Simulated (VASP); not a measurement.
# Si (Imma) in VASP: single point with PBE

Aim: the single point of Si with PBE.

All numbers are computed with VASP 6.6.1; they aren't measurements. Logs are shortened: lines on timing, memory, paths and dates and some standing lists are left out, and cuts for length are marked.

### Step 1. The cell of the first run

The structure is orthorhombic, space group Imma (No. 74). Conventional cell: a = 4.502 Å, b = 4.737 Å, c = 2.550 Å, α = 90.00°, β = 90.00°, γ = 90.00°. Si (site symmetry mm2) has 8 Si at 2.39 to 2.74 Å within 3.2 Å.

### Step 2. Single point, PBE

INCAR

```
ALGO     = Normal         # electronic algorithm
EDIFF    = 1E-6           # SCF threshold, eV
ENCUT    = 520            # plane-wave cutoff, eV
GGA      = PE             # functional
ISIF     = 2              # what is computed and relaxed
ISMEAR   = -1             # smearing method
LASPH    = True           # aspherical terms in the spheres
LCHARG   = False          # write CHGCAR
LREAL    = False          # projectors in reciprocal space
LWAVE    = False          # write WAVECAR
NBANDS   = 11             # bands
NELM     = 60             # most SCF steps
PREC     = Accurate       # precision mode
SIGMA    = 0.05           # smearing width, eV
```

KPOINTS

```
k-points
0
Gamma
  13 13 13
```

POSCAR

```
Si
1.0
   -2.2510000000      2.3685000000      1.2750000000
    2.2510000000     -2.3685000000      1.2750000000
    2.2510000000      2.3685000000     -1.2750000000
Si
2
Direct
    0.8070000000      0.0570000000      0.7500000000
    0.1930000000      0.9430000000      0.2500000000
```

Potentials or basis: VASP PAW PBE potentials, release 64 (Si).

Started as:

```
cat potpaw_PBE.64/Si/POTCAR > POTCAR
mpirun -np 1 vasp_std > vasp.out
```

OUTCAR:

```text
EDIFF = 1E-6
   ENCUT = 520
   GGA = PE
   ISIF = 2
   ISMEAR = -1
   LASPH = True
   LREAL = False
   NELM = 60
   PREC = Accurate

 ion  position               nearest neighbor table
   1  0.807  0.057  0.750-   2 2.39   2 2.39   2 2.46   2 2.46   2 2.74   2 2.74
   2  0.193  0.943  0.250-   1 2.39   1 2.39   1 2.46   1 2.46   1 2.74   1 2.74

  LATTYP: Found a body centered orthorhombic cell.
 ALAT       =     2.5500000000
 B/A-ratio  =     1.7654901961
 C/A-ratio  =     1.8576470588

  Lattice vectors:

 A1 = (   2.2510000000,  -2.3685000000,   1.2750000000)
 A2 = (  -2.2510000000,  -2.3685000000,  -1.2750000000)
 A3 = (   2.2510000000,   2.3685000000,  -1.2750000000)

Analysis of symmetry for initial positions (statically):
=====================================================================
 Subroutine PRICEL returns:
 Original cell was already a primitive cell.

 Routine SETGRP: Setting up the symmetry group for a
 body centered orthorhombic supercell.

 Subroutine GETGRP returns: Found  8 space group operations
 (whereof  4 operations were pure point group operations)
 out of a pool of  8 trial point group operations.

The static configuration has the point symmetry C_2h.
 The point group associated with its full space group is D_2h.

Analysis of symmetry for dynamics (positions and initial velocities):
=====================================================================
 Subroutine PRICEL returns:
 Original cell was already a primitive cell.

 Routine SETGRP: Setting up the symmetry group for a
 body centered orthorhombic supercell.

 Subroutine GETGRP returns: Found  8 space group operations
 (whereof  4 operations were pure point group operations)
 out of a pool of  8 trial point group operations.

The dynamic configuration has the point symmetry C_2h.
 The point group associated with its full space group is D_2h.

 Subroutine INISYM returns: Found  8 space group operations
 (whereof  4 operations are pure point group operations),
 and found     1 'primitive' translations

----------------------------------------------------------------------------------------

                                     Primitive cell

  volume of cell :      27.1906

  direct lattice vectors                    reciprocal lattice vectors
    -2.251000000  2.368500000  1.275000000     0.000000000  0.211104074  0.392156863
     2.251000000 -2.368500000  1.275000000     0.222123501  0.000000000  0.392156863
     2.251000000  2.368500000 -1.275000000     0.222123501  0.211104074  0.000000000

  length of vectors
[... 86 lines left out ...]
   IBRION =     -1    ionic relax: 0-MD 1-quasi-New 2-CG
   NFREE  =      0    steps in history (QN), initial steepest desc. (CG)
   ISIF   =      2    stress and relaxation
   ISYM   =      2    0-nonsym 1-usesym 2-fastsym
   POTIM  = 0.5000    time-step for ionic-motion
   TEBEG  =    0.0;   TEEND  =   0.0 temperature during run
   PSTRESS=    0.0 pullay stress
   NELECT =       8.0000    total number of electrons
   NUPDOWN=      -1.0000    fix difference up-down
   EMIN   =  10.00;   EMAX   =-10.00  energy-range for DOS
   EFERMI =   0.00;   METHOD = LEGACY
   ISMEAR =    -1;   SIGMA  =   0.05  broadening in eV -4-tet -1-fermi 0-gaus
   EFERMI_NEDOS =   21; number of points for ismear=-14 and -15
   IALGO  =     38    algorithm
   IMIX   =      4    mixing-type and parameters
     AMIX     =   0.40;   BMIX     =  1.00
     AMIX_MAG =   1.60;   BMIX_MAG =  1.00
  volume/ion in A,a.u.               =      13.60        91.75
  Fermi-wavevector in a.u.,A,eV,Ry     =   1.088843  2.057614 16.130773  1.185578
  Thomas-Fermi vector in A             =   2.225033
   LORBIT       =      0    0 simple, 1 ext, 2 COOP (PROOUT), +10 PAW based schemes
   GGA     = PE    functional components
   LHFCALC =     F    Hartree Fock is set to
   AEXX    =    0.0000 exact exchange contribution
   IVDW    =     0    specifies the selected vdW correction
   LEPSILON=     F    determine dielectric tensor
   LRPA    =     F    only Hartree local field effects (RPA)
 non-spin polarized calculation
  energy-cutoff  :      520.00
  volume of cell :       27.19
 maximum number of plane-waves:       761
 NGX is ok and might be reduce to    28
   NGX = 13   NGY = 13   NGZ = 13

 number of electron       8.0000000 magnetization

 Free energy of the ion-electron system (eV)
  ---------------------------------------------------
  ext. energy  EPLUGINS =         0.00000000
  ---------------------------------------------------
  free energy    TOTEN  =       -10.11141086 eV

  energy without entropy =      -10.10515585  energy(sigma->0) =      -10.10828335

 E-fermi :  10.6870     XC(G=0): -11.3761

 val. band max:       10.6852742735   @ k =   0.4615  -0.1538   0.0769
 cond. band min:      10.6888714007   @ k =   0.0769   0.3077   0.0769
 fundamental gap:      0.0035971272
 Fermi energy:        10.6869794983

 k-point     1 :       0.0000    0.0000    0.0000
  band No.  band energies     occupation
      1      -4.1190      2.00000
      2       7.7169      2.00000
      3       8.2042      2.00000
      4       9.0365      2.00000
      5      11.7767      0.00000
      6      18.4541      0.00000
      7      19.8393      0.00000
      8      20.7168      0.00000
      9      21.3192      0.00000
     10      21.4678      0.00000
     11      22.7401      0.00000
[... 309 lines left out ...]
 k-point    24 :       0.2308    0.1538    0.0000
  band No.  band energies     occupation
      1      -0.3547      2.00000
      2       7.4067      2.00000
      3       7.7680      2.00000
      4       9.1349      2.00000
      5      11.0316      0.00203
      6      13.3992      0.00000
      7      14.2824      0.00000
      8      14.7495      0.00000
      9      18.3354      0.00000
     10      18.6647      0.00000
     11      22.7971      0.00000

 [... further k-points ...]
[... 5 lines left out ...]
  --------------------------------------------------------------------------------------
  -------------------------------------------------------------------------------------
  Total        2.4940239      3.0263136      2.4565795      0.0000000      0.0000000      0.0000000
  in kB      146.9576251    178.3222185    144.7512572      0.0000000      0.0000000      0.0000000
  external PRESSURE =     156.6770336 kB  Pullay stress =       0.0000000 kB

 VOLUME and BASIS-vectors are now :
 -----------------------------------------------------------------------------
  energy-cutoff  :      520.00
  volume of cell :       27.19
      direct lattice vectors                 reciprocal lattice vectors
    -2.251000000  2.368500000  1.275000000     0.000000000  0.211104074  0.392156863
     2.251000000 -2.368500000  1.275000000     0.222123501  0.000000000  0.392156863
     2.251000000  2.368500000 -1.275000000     0.222123501  0.211104074  0.000000000

 POSITION                                       TOTAL-FORCE (eV/Angst)
 -----------------------------------------------------------------------------------
      0.00000      3.55275      0.14535        -0.000000     -0.000000      0.004975
      2.25100     -1.18425      1.12965         0.000000      0.000000     -0.004975
 -----------------------------------------------------------------------------------
    total drift:                               -0.000000     -0.000000      0.000000

  FREE ENERGIE OF THE ION-ELECTRON SYSTEM (eV)
  ---------------------------------------------------
  free  energy   TOTEN  =       -10.1114108560 eV

  energy  without entropy=      -10.1051558519  energy(sigma->0) =      -10.10828335
```

It took 83 s on 1 thread of AMD EPYC 7R13 (Zen 3), shared host; peak memory 0.18 GiB.

What came out:

* Free energy: -10.1114 eV
* Pressure: 15.7 GPa
* Largest force: 0.005 eV/Å
* Band gap on the k mesh: zero (band 4 reaches 13.51 eV, above the bottom of band 5 at 6.39 eV)

Forces on the atoms (eV/Å):
```
Si   0.000  0.000  0.005
Si   0.000  0.000 -0.005
```

Stress tensor (GPa, compression positive):
```
14.70  0.00  0.00
 0.00 17.83  0.00
 0.00  0.00 14.48
```
